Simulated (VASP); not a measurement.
# What goes wrong when SrBi3 is relaxed with a bad input, part 2 of 2

Some relaxations of SrBi3 get a fault in the input on purpose. Which of them show, and how? The starting structure is a computed structure from the Materials Project. The first relaxation on each setting starts from this cell expanded by 3 % in volume.

VASP 6.6.1.

Results so far: reference 31.04 Å³ an atom; a k mesh far too coarse 31.24 Å³ an atom.

**4. Relaxation with a loose energy criterion for the relaxation**

Level of this step: PBEsol; plane waves and PAW (Bi_d, Sr_sv) (VASP).

A slip made on purpose: a loose energy criterion for the relaxation. Against step 2 the input has EDIFFG = 0.1 (also changed: NELM).

INCAR

```
SYSTEM = SrBi3
PREC = Accurate
ENCUT = 450
EDIFF = 1E-06
NELM = 60
ISMEAR = 1
SIGMA = 0.15
LREAL = .FALSE.
ALGO = Normal
GGA = PS
NBANDS = 34
LORBIT = 11
LWAVE = .FALSE.
LCHARG = .FALSE.
KPAR = 8
IBRION = 2
NSW = 50
ISIF = 3
EDIFFG = 0.1
```

POSCAR

```
SrBi3
1.0
    5.1022442944      0.0000000000      0.0000000000
    0.0000000000      5.1022442944      0.0000000000
    0.0000000000      0.0000000000      5.1022442944
Bi Sr
3 1
Direct
    0.0000000000      0.5000000000      0.5000000000
    0.5000000000      0.0000000000      0.5000000000
    0.5000000000      0.5000000000      0.0000000000
    0.0000000000      0.0000000000      0.0000000000
```

KPOINTS

```
Automatic mesh
0
Gamma
8 8 8
0 0 0
```

The projector-augmented-wave data sets are Bi_d and Sr_sv (PBE family, release 64).

Started as:

```sh
$ mpirun -np 8 vasp_std
```

What it wrote:

```text
[banner, memory and clock lines left out]
running    8 mpi-ranks, on    1 nodes
[...]
[... a notice as in an earlier step ...]

 [... a notice as in an earlier step ...]

 LDA part: xc-table for (Slater+PW92), standard interpolation
 POSCAR, INCAR and KPOINTS ok, starting setup
[...]
entering main loop
       N       E                     dE             d eps       ncg     rms          rms(c)
DAV:   1     0.588033101886E+03    0.58803E+03   -0.26172E+04  2380   0.168E+03
DAV:   2     0.450031077218E+02   -0.54303E+03   -0.53459E+03  2404   0.469E+02
DAV:   3    -0.136798291015E+02   -0.58683E+02   -0.58066E+02  2864   0.176E+02
DAV:   4    -0.165694193198E+02   -0.28896E+01   -0.28655E+01  3478   0.381E+01
[...]
DAV:  10    -0.166363491526E+02    0.13317E-04   -0.17084E-04  3152   0.691E-02    0.401E-02
DAV:  11    -0.166363597178E+02   -0.10565E-04   -0.23518E-05  3176   0.413E-02    0.639E-03
DAV:  12    -0.166363596151E+02    0.10268E-06   -0.16731E-06  2098   0.986E-03
[...]
DAV:  10    -0.167116811445E+02    0.51879E-07   -0.82858E-07  1708   0.549E-03
   2 F= -.16711681E+02 E0= -.16710795E+02  d E =-.753215E-01
 trial-energy change:   -0.075322  1 .order   -0.069419   -0.187788    0.048951
 step:   0.8157(harm=  0.7932)  dis= 0.00000  next Energy=   -16.716155 (dE=-0.798E-01)
[...]
N       E                     dE             d eps       ncg     rms          rms(c)
DAV:   1    -0.168617263692E+02   -0.15005E+00   -0.42029E+00  2776   0.233E+01    0.209E+00
DAV:   2    -0.167412121752E+02    0.12051E+00   -0.25051E-01  3072   0.553E+00    0.869E-01
DAV:   3    -0.167154596468E+02    0.25753E-01   -0.10595E-01  3374   0.342E+00    0.433E-01
DAV:   4    -0.167159744819E+02   -0.51484E-03   -0.58291E-03  3556   0.448E-01    0.292E-01
DAV:   5    -0.167163496265E+02   -0.37514E-03   -0.19926E-03  3830   0.388E-01    0.729E-02
DAV:   6    -0.167162831847E+02    0.66442E-04   -0.39242E-04  2970   0.216E-01    0.127E-02
DAV:   7    -0.167162792379E+02    0.39468E-05   -0.21347E-05  3856   0.349E-02    0.417E-03
DAV:   8    -0.167162791798E+02    0.58074E-07   -0.10381E-06  1998   0.609E-03
   3 F= -.16716279E+02 E0= -.16715351E+02  d E =-.799196E-01
[...]
reached required accuracy - stopping structural energy minimisation
```

Wall time 17 s (8 MPI ranks of Intel Xeon 6975P-C (Granite Rapids), shared host); peak memory 2.4 GiB.

OUTCAR, selected parts (step 4):

```text
  Total        0.0201046      0.0201046      0.0201046     -0.0000000     -0.0000000      0.0000000
  in kB        0.2595710      0.2595710      0.2595710     -0.0000000     -0.0000000      0.0000000
  external PRESSURE =       0.2595710 kB  Pullay stress =       0.0000000 kB

 POSITION                                       TOTAL-FORCE (eV/Angst)
 -----------------------------------------------------------------------------------
      0.00000      2.49394      2.49394        -0.000000      0.000000      0.000000
      2.49394     -0.00000      2.49394         0.000000     -0.000000      0.000000
      2.49394      2.49394     -0.00000         0.000000      0.000000      0.000000
      0.00000      0.00000      0.00000         0.000000      0.000000      0.000000
 -----------------------------------------------------------------------------------
    total drift:                                0.000000      0.000000      0.000000

  FREE ENERGIE OF THE ION-ELECTRON SYSTEM (eV)
  ---------------------------------------------------
  free  energy   TOTEN  =       -16.7162791798 eV

  energy  without entropy=      -16.7134941753  energy(sigma->0) =      -16.71535084

[... 2 parts as in an earlier step ...]

[... 2 further parts left out ...]
[key lines of the parts left out:]
E-fermi :   6.6494
```

With a loose energy criterion for the relaxation the cell ends at 31.023 Å³ an atom, -0.07 % from the reference.

**5. Relaxation with low precision and a small cutoff**

A slip made on purpose: low precision and a small cutoff. Against step 2 the input has PREC = Low and ENCUT = 190 (also changed: NELM).

Edit INCAR of step 4 so:

```diff
@@ -1,4 +1,4 @@
 SYSTEM = SrBi3
-PREC = Accurate
-ENCUT = 450
+PREC = Low
+ENCUT = 190
 EDIFF = 1E-06
@@ -18,2 +18,2 @@
 ISIF = 3
-EDIFFG = 0.1
+EDIFFG = -0.006
```

POSCAR is that of step 4.

KPOINTS is that of step 4.

Started as:

```sh
$ mpirun -np 8 vasp_std
```

What it wrote:

```text
[... set-up lines as in an earlier step ...]
 entering main loop
       N       E                     dE             d eps       ncg     rms          rms(c)
DAV:   1     0.357877526780E+03    0.35788E+03   -0.17958E+04  2660   0.841E+02
DAV:   2     0.354579752469E+01   -0.35433E+03   -0.35031E+03  2688   0.311E+02
DAV:   3    -0.153714354167E+02   -0.18917E+02   -0.18843E+02  3228   0.804E+01
DAV:   4    -0.158858084908E+02   -0.51437E+00   -0.51337E+00  3538   0.109E+01
[...]
DAV:  10    -0.157283349616E+02   -0.92273E-05   -0.64138E-05  3774   0.320E-02    0.364E-02
DAV:  11    -0.157283426152E+02   -0.76537E-05   -0.19788E-05  3608   0.315E-02    0.691E-03
DAV:  12    -0.157283425576E+02    0.57656E-07   -0.90689E-07  1762   0.725E-03
   1 F= -.15728343E+02 E0= -.15727383E+02  d E =-.157283E+02
[... from here on, the cycles between the ionic steps are left out ...]
   2 F= 0.66068329E+02 E0= 0.66068025E+02  d E =0.817967E+02
   3 F= -.18261746E+02 E0= -.18261430E+02  d E =-.253340E+01
   4 F= -.18261640E+02 E0= -.18261351E+02  d E =-.253330E+01
   5 F= -.18260816E+02 E0= -.18260481E+02  d E =0.823688E-03
   6 F= -.18261909E+02 E0= -.18261605E+02  d E =-.268653E-03
[...]
reached required accuracy - stopping structural energy minimisation
```

It took 7.2 s on 8 MPI ranks; peak memory 1.1 GiB.

From OUTCAR (step 5):

```text
  Total       -0.0077125     -0.0077125     -0.0077125     -0.0000000      0.0000000     -0.0000000
  in kB       -0.1132785     -0.1132785     -0.1132785     -0.0000000      0.0000000     -0.0000000
  external PRESSURE =      -0.1132785 kB  Pullay stress =       0.0000000 kB

 POSITION                                       TOTAL-FORCE (eV/Angst)
 -----------------------------------------------------------------------------------
     -0.00000      2.38903      2.38903        -0.000000     -0.000000      0.000000
      2.38903     -0.00000      2.38903         0.000000     -0.000000      0.000000
      2.38903      2.38903      4.77807        -0.000000      0.000000      0.000000
     -0.00000     -0.00000      4.77807         0.000000      0.000000      0.000000
 -----------------------------------------------------------------------------------
    total drift:                                0.000000      0.000000      0.000000

  FREE ENERGIE OF THE ION-ELECTRON SYSTEM (eV)
  ---------------------------------------------------
  free  energy   TOTEN  =       -18.2619086593 eV

  energy  without entropy=      -18.2609983042  energy(sigma->0) =      -18.26160521

[... 2 parts as in an earlier step ...]

[... 2 further parts left out ...]
[key lines of the parts left out:]
E-fermi :   8.1246
```

With low precision and a small cutoff the cell ends at 27.271 Å³ an atom, -12.15 % from the reference.

**6. Relaxation with an ionic step far too long**

A slip made on purpose: an ionic step far too long. Against step 2 the input has IBRION = 1 and POTIM = 2 (also changed: NELM and NSW).

INCAR

```
SYSTEM = SrBi3
PREC = Accurate
ENCUT = 450
EDIFF = 1E-06
NELM = 60
ISMEAR = 1
SIGMA = 0.15
LREAL = .FALSE.
ALGO = Normal
GGA = PS
NBANDS = 34
LORBIT = 11
LWAVE = .FALSE.
LCHARG = .FALSE.
KPAR = 8
IBRION = 1
NSW = 30
ISIF = 3
EDIFFG = -0.006
POTIM = 2
```

POSCAR is that of step 5.

KPOINTS is that of step 5.

Started as:

```sh
$ mpirun -np 8 vasp_std
```

What it wrote:

```text
[... set-up lines as in an earlier step ...]
 entering main loop
       N       E                     dE             d eps       ncg     rms          rms(c)
[... 12 cycles as in an earlier step ...]
   1 F= -.16636360E+02 E0= -.16635361E+02  d E =-.166364E+02
[...]
2 F= -.14876797E+02 E0= -.14875941E+02  d E =0.175956E+01
[...]
3 F= -.16710183E+02 E0= -.16709214E+02  d E =-.183339E+01
[...]
4 F= -.16715862E+02 E0= -.16714924E+02  d E =-.567911E-02
[...]
5 F= -.16716263E+02 E0= -.16715337E+02  d E =-.401024E-03
 BRION: g(F)=  0.800E-59 g(S)=  0.512E-04 retain N=  1 mean eig= 0.18
 eig:   0.184
 reached required accuracy - stopping structural energy minimisation
```

Wall time 29 s (8 MPI ranks); peak memory 2.5 GiB.

Parts of OUTCAR (step 6):

```text
  Total        0.0188153      0.0188153      0.0188153     -0.0000000     -0.0000000      0.0000000
  in kB        0.2431148      0.2431148      0.2431148     -0.0000000     -0.0000000      0.0000000
  external PRESSURE =       0.2431148 kB  Pullay stress =       0.0000000 kB

 POSITION                                       TOTAL-FORCE (eV/Angst)
 -----------------------------------------------------------------------------------
     -0.00000      2.49329      2.49329        -0.000000      0.000000     -0.000000
      2.49329     -0.00000      2.49329         0.000000     -0.000000     -0.000000
      2.49329      2.49329     -0.00000         0.000000      0.000000     -0.000000
      0.00000     -0.00000      0.00000         0.000000      0.000000      0.000000
 -----------------------------------------------------------------------------------
    total drift:                                0.000000      0.000000      0.000000

  FREE ENERGIE OF THE ION-ELECTRON SYSTEM (eV)
  ---------------------------------------------------
  free  energy   TOTEN  =       -16.7162632986 eV

  energy  without entropy=      -16.7134849115  energy(sigma->0) =      -16.71533717

[... 2 parts as in an earlier step ...]

[... 2 further parts left out ...]
[key lines of the parts left out:]
E-fermi :   6.6579
```

With an ionic step far too long the cell ends at 30.999 Å³ an atom, -0.14 % from the reference.

**7. The runs compared**

| run | volume (Å³/atom) | change (%) | pressure left (GPa) | core minutes |
| --- | --- | --- | --- | --- |
| reference | 31.044 | - | -0.01 | 6.0 |
| a k mesh far too coarse | 31.243 | 0.64 | 0.01 | 0.4 |
| a loose energy criterion for the relaxation | 31.023 | -0.07 | 0.03 | 2.32 |
| low precision and a small cutoff | 27.271 | -12.15 | -0.01 | 0.96 |
| an ionic step far too long | 30.999 | -0.14 | 0.02 | 3.87 |

Core minutes are wall time times ranks, summed over the relaxations behind a row (those for a bulk modulus apart), on shared hosts.

**8. Results**

```yaml
volume_of_the_reference: 31.04 Å³/atom
volume_against_the_reference_a_k_mesh_far_too_coarse: +0.64 %
volume_against_the_reference_a_loose_energy_criterion_for_the_relaxation: -0.07 %
volume_against_the_reference_low_precision_and_a_small_cutoff: -12.15 %
volume_against_the_reference_an_ionic_step_far_too_long: -0.14 %
```

In words: Finished, but with signs in the output that stand out against the reference: a k mesh far too coarse, with the volume changed by +0.6 % (signs: a large entropy term in the energy); low precision and a small cutoff, with the volume changed by -12.2 % (signs: -35.3 GPa at the first ionic step (of the first relaxations, not shown; reference: -2.7 GPa) and an energy that rises by up to 20.4 eV an atom on the way); an ionic step far too long, with the volume changed by -0.1 % (signs: an energy that rises by up to 0.4 eV an atom on the way). Little came of a loose energy criterion for the relaxation in this material. The reference was restarted once and the runs with a slip weren't, so their cells may not have settled fully. Further runs on this material are not shown.

[Lines on the potential files, build, host, timing and source positions are cut from VASP's logs without a mark.]

[Logs are printed without paths, hosts, clocks, repeated set-up lines and the standing remarks that a program may print on its own settings, such as how far it seeks lower states.]

[Hosts, paths, dates, database ids (printed as entryN), source tags and the programs' standing remarks are cut or masked in the printed files.]
